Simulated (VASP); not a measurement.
# NiS (P6_3/mmc) in VASP: single point with PBEsol+U

Aim: the single point of NiS with PBEsol+U.

Program: VASP 6.6.1. These are calculated values, not measurements. Logs are shortened: lines on timing, memory, paths and dates and some standing lists are left out, and cuts for length are marked.

### 1 The cell of the first run

Symmetry: P6_3/mmc, No. 194, hexagonal system. Conventional cell: a = 3.397 Å, b = 3.397 Å, c = 5.094 Å, α = 90.00°, β = 90.00°, γ = 120.00°. Within 3.1 Å of Ni (site symmetry -3m) lie 6 S at 2.34 Å and 2 Ni at 2.55 Å. Within 3.4 Å of S (site symmetry -6m2) lie 6 Ni at 2.34 Å and 12 S at 3.21 to 3.40 Å.

### 2 Single point, PBEsol+U

INCAR

```
  ALGO = Normal
  EDIFF = 1E-6
  ENCUT = 520
  GGA = PS
  ISIF = 2
  ISMEAR = 0
  LASPH = True
  LCHARG = False
  LDAU = True
  LDAUJ = 0 0
  LDAUL = 2 -1
  LDAUPRINT = 1
  LDAUTYPE = 2
  LDAUU = 3 0
  LMAXMIX = 4
  LREAL = False
  LWAVE = False
  NBANDS = 24
  NELM = 150
  PREC = Accurate
  SIGMA = 0.02
```

KPOINTS

```
k-points
0
Gamma
  16 16 10
```

POSCAR

```
NiS
1.0
    3.3974977038      0.0000000000      0.0000000000
   -1.6987488519      2.9423193208      0.0000000000
    0.0000000000      0.0000000000      5.0937167860
Ni S
2 2
Direct
    0.0000000000      0.0000000000      0.0000000000
    0.0000000000      0.0000000000      0.5000000000
    0.3333333333      0.6666666667      0.2500000000
    0.6666666667      0.3333333333      0.7500000000
```

Potentials or basis: VASP PAW PBE potentials, release 64 (Ni, S).

Command:

```sh
$ cat potpaw_PBE.64/Ni/POTCAR potpaw_PBE.64/S/POTCAR > POTCAR
$ mpirun -np 1 vasp_std > vasp.out
```

OUTCAR:

```text
EDIFF = 1E-6
   ENCUT = 520
   GGA = PS
   ISIF = 2
   ISMEAR = 0
   LASPH = True
   LREAL = False
   NELM = 150
   PREC = Accurate

 ion  position               nearest neighbor table
   1  0.000  0.000  0.000-   3 2.34   4 2.34   4 2.34   3 2.34   4 2.34   3 2.34   2 2.55   2 2.55

   2  0.000  0.000  0.500-   3 2.34   4 2.34   4 2.34   3 2.34   4 2.34   3 2.34   1 2.55   1 2.55

   3  0.333  0.667  0.250-   1 2.34   2 2.34   1 2.34   2 2.34   1 2.34   2 2.34
   4  0.667  0.333  0.750-   1 2.34   2 2.34   1 2.34   2 2.34   1 2.34   2 2.34

  LATTYP: Found a hexagonal cell.
 ALAT       =     3.3974977038
 C/A-ratio  =     1.4992554021

  Lattice vectors:

 A1 = (   3.3974977038,   0.0000000000,   0.0000000000)
 A2 = (  -1.6987488519,   2.9423193208,   0.0000000000)
 A3 = (   0.0000000000,   0.0000000000,   5.0937167860)

Analysis of symmetry for initial positions (statically):
=====================================================================
 Subroutine PRICEL returns:
 Original cell was already a primitive cell.

 Routine SETGRP: Setting up the symmetry group for a
 hexagonal supercell.

 Subroutine GETGRP returns: Found 24 space group operations
 (whereof 12 operations were pure point group operations)
 out of a pool of 24 trial point group operations.

The static configuration has the point symmetry D_3d.
 The point group associated with its full space group is D_6h.

Analysis of symmetry for dynamics (positions and initial velocities):
=====================================================================
 Subroutine PRICEL returns:
 Original cell was already a primitive cell.

 Routine SETGRP: Setting up the symmetry group for a
 hexagonal supercell.

 Subroutine GETGRP returns: Found 24 space group operations
 (whereof 12 operations were pure point group operations)
 out of a pool of 24 trial point group operations.

The dynamic configuration has the point symmetry D_3d.
[... 179 lines left out ...]

atom =   2  type =  1  l = 2

 onsite density matrix

spin component  1

  0.8686 -0.0000 -0.0000 -0.0768  0.0000
 -0.0000  0.8245 -0.0000 -0.0000 -0.0768
 -0.0000 -0.0000  0.9237 -0.0000  0.0000
 -0.0768 -0.0000 -0.0000  0.8245 -0.0000
  0.0000 -0.0768  0.0000 -0.0000  0.8686

spin component  2

  0.8686 -0.0000 -0.0000 -0.0768  0.0000
 -0.0000  0.8245 -0.0000 -0.0000 -0.0768
 -0.0000 -0.0000  0.9237 -0.0000  0.0000
 -0.0768 -0.0000 -0.0000  0.8245 -0.0000
  0.0000 -0.0768  0.0000 -0.0000  0.8686

 occupancies and eigenvectors

  o =  0.7666  v =  0.6016  0.0000  0.0000  0.7988 -0.0000  0.0000  0.0000  0.0000  0.0000  0.0000      0.0000  0.0000  0.0000  0.0000  0.0000  0.0000  0.0000  0.0000  0.0000  0.0000
  o =  0.7666  v =  0.0000  0.0000  0.0000  0.0000  0.0000  0.6016  0.0000  0.0000  0.7988 -0.0000      0.0000  0.0000  0.0000  0.0000  0.0000  0.0000  0.0000  0.0000  0.0000  0.0000
  o =  0.7666  v =  0.0000  0.7988 -0.0000  0.0000  0.6016  0.0000  0.0000  0.0000  0.0000  0.0000      0.0000  0.0000  0.0000  0.0000  0.0000  0.0000  0.0000  0.0000  0.0000  0.0000
  o =  0.7666  v =  0.0000  0.0000  0.0000  0.0000  0.0000  0.0000  0.7988 -0.0000  0.0000  0.6016      0.0000  0.0000  0.0000  0.0000  0.0000  0.0000  0.0000  0.0000  0.0000  0.0000
  o =  0.9237  v =  0.0000  0.0000  0.0000  0.0000  0.0000  0.0000 -0.0000 -1.0000  0.0000  0.0000      0.0000  0.0000  0.0000  0.0000  0.0000  0.0000  0.0000  0.0000  0.0000  0.0000
  o =  0.9237  v =  0.0000 -0.0000 -1.0000  0.0000  0.0000  0.0000  0.0000  0.0000  0.0000  0.0000      0.0000  0.0000  0.0000  0.0000  0.0000  0.0000  0.0000  0.0000  0.0000  0.0000
  o =  0.9265  v = -0.7988  0.0000  0.0000  0.6016 -0.0000  0.0000  0.0000  0.0000  0.0000  0.0000      0.0000  0.0000  0.0000  0.0000  0.0000  0.0000  0.0000  0.0000  0.0000  0.0000
  o =  0.9265  v =  0.0000  0.0000  0.0000  0.0000  0.0000 -0.7988  0.0000  0.0000  0.6016 -0.0000      0.0000  0.0000  0.0000  0.0000  0.0000  0.0000  0.0000  0.0000  0.0000  0.0000
  o =  0.9265  v =  0.0000  0.6016 -0.0000 -0.0000 -0.7988  0.0000  0.0000  0.0000  0.0000  0.0000      0.0000  0.0000  0.0000  0.0000  0.0000  0.0000  0.0000  0.0000  0.0000  0.0000
  o =  0.9265  v =  0.0000  0.0000  0.0000  0.0000  0.0000  0.0000  0.6016 -0.0000 -0.0000 -0.7988      0.0000  0.0000  0.0000  0.0000  0.0000  0.0000  0.0000  0.0000  0.0000  0.0000

 number of electron      32.0000003 magnetization

 Free energy of the ion-electron system (eV)
  ---------------------------------------------------
  ext. energy  EPLUGINS =         0.00000000
  ---------------------------------------------------
  free energy    TOTEN  =       -19.00156871 eV

  energy without entropy =      -19.00112941  energy(sigma->0) =      -19.00134906

 E-fermi :   9.1702     XC(G=0): -12.2342

 val. band max:        9.1645822484   @ k =   0.3125   0.1875   0.2000
 cond. band min:       9.1725720523   @ k =   0.1875   0.0625   0.4000
 fundamental gap:      0.0079898039
 Fermi energy:         9.1701920582

 k-point     1 :       0.0000    0.0000    0.0000
  band No.  band energies     occupation
      1      -6.9750      2.00000
      2      -4.2604      2.00000
      3       1.0866      2.00000
      4       3.8509      2.00000
      5       3.8509      2.00000
      6       5.1306      2.00000
[... 637 lines left out ...]
     23      17.1206      0.00000
     24      18.3279      0.00000

 [... further k-points ...]
[... 5 lines left out ...]
  --------------------------------------------------------------------------------------
  -------------------------------------------------------------------------------------
  Total       -1.1289104     -1.1289104     -1.1503787      0.0000000      0.0000000      0.0000000
  in kB      -35.5210902    -35.5210902    -36.1965874      0.0000000      0.0000000      0.0000000
  external PRESSURE =     -35.7462559 kB  Pullay stress =       0.0000000 kB

 VOLUME and BASIS-vectors are now :
 -----------------------------------------------------------------------------
  energy-cutoff  :      520.00
  volume of cell :       50.92
      direct lattice vectors                 reciprocal lattice vectors
     3.397497704  0.000000000  0.000000000     0.294334268  0.169933969  0.000000000
    -1.698748852  2.942319321  0.000000000     0.000000000  0.339867938  0.000000000
     0.000000000  0.000000000  5.093716786     0.000000000  0.000000000  0.196320299

 POSITION                                       TOTAL-FORCE (eV/Angst)
 -----------------------------------------------------------------------------------
      0.00000      0.00000      0.00000        -0.000000      0.000000      0.000000
      0.00000      0.00000      2.54686        -0.000000      0.000000      0.000000
     -0.00000      1.96155      1.27343        -0.000000      0.000000     -0.000000
      1.69875      0.98077      3.82029         0.000000     -0.000000      0.000000
 -----------------------------------------------------------------------------------
    total drift:                               -0.000000     -0.000000     -0.000000

  FREE ENERGIE OF THE ION-ELECTRON SYSTEM (eV)
  ---------------------------------------------------
  free  energy   TOTEN  =       -19.0015687132 eV

  energy  without entropy=      -19.0011294105  energy(sigma->0) =      -19.00134906
```

stdout:

```text
POSCAR found type information on POSCAR NiS
 POSCAR found :  2 types and       4 ions
 scaLAPACK will be used
 -----------------------------------------------------------------------------
|                                                                             |
|                                                                             |
|     You enforced a specific xc type in the INCAR file but a different       |
|     I HOPE YOU KNOW WHAT YOU ARE DOING!                                     |
|                                                                             |
 -----------------------------------------------------------------------------

 LDA part: xc-table for (Slater+PW92), standard interpolation
 POSCAR, INCAR and KPOINTS ok, starting setup
 FFT: planning ... GRIDC
 FFT: planning ... GRID_SOFT
 FFT: planning ... GRID
 WAVECAR not read
 entering main loop
```

Run time: 85 s. Hardware: 1 thread of Intel Xeon 6975P-C (Granite Rapids), shared host; peak memory 0.3 GiB.

Results:

```yaml
Free_energy: -19.0016 eV
Pressure: -3.6 GPa
Band_gap_on_the_k_mesh: zero (bands 16 and 17 overlap by 1.02 eV)
```

Levels at points of the mesh, in eV from the Fermi level:
```
           k point  band 13  band 14  band 15  band 16  band 17  band 18  band 19  band 20
(0.00, 0.00, 0.00)    -1.58    -1.58    -0.76    -0.56     1.59     1.59     3.52     5.07
(0.50, 0.00, 0.00)    -2.21    -1.93    -1.83    -0.85     0.60     1.77     4.71     4.80
(0.00, 0.00, 0.50)    -1.92    -1.92     0.65     0.65     0.65     0.65     5.47     5.47
(0.50, 0.00, 0.50)    -2.17    -2.17    -0.43    -0.43     0.46     0.46     3.92     3.92
```

Eigenvalues of the final occupation matrices:
```tsv
site	spin	trace	eigenvalues
site 1 d	1	4.31	0.77 0.77 0.92 0.93 0.93
site 1 d	2	4.31	0.77 0.77 0.92 0.93 0.93
site 2 d	1	4.31	0.77 0.77 0.92 0.93 0.93
site 2 d	2	4.31	0.77 0.77 0.92 0.93 0.93
```

Caveat: the cell stands under tension; the PAW data sets were made with another functional, which shifts forces and pressure a little; the run has no spin polarisation; U without spin polarisation on a metal has little footing. Spin polarisation is off, so any magnetic state and its effect on volume and gap are missing.
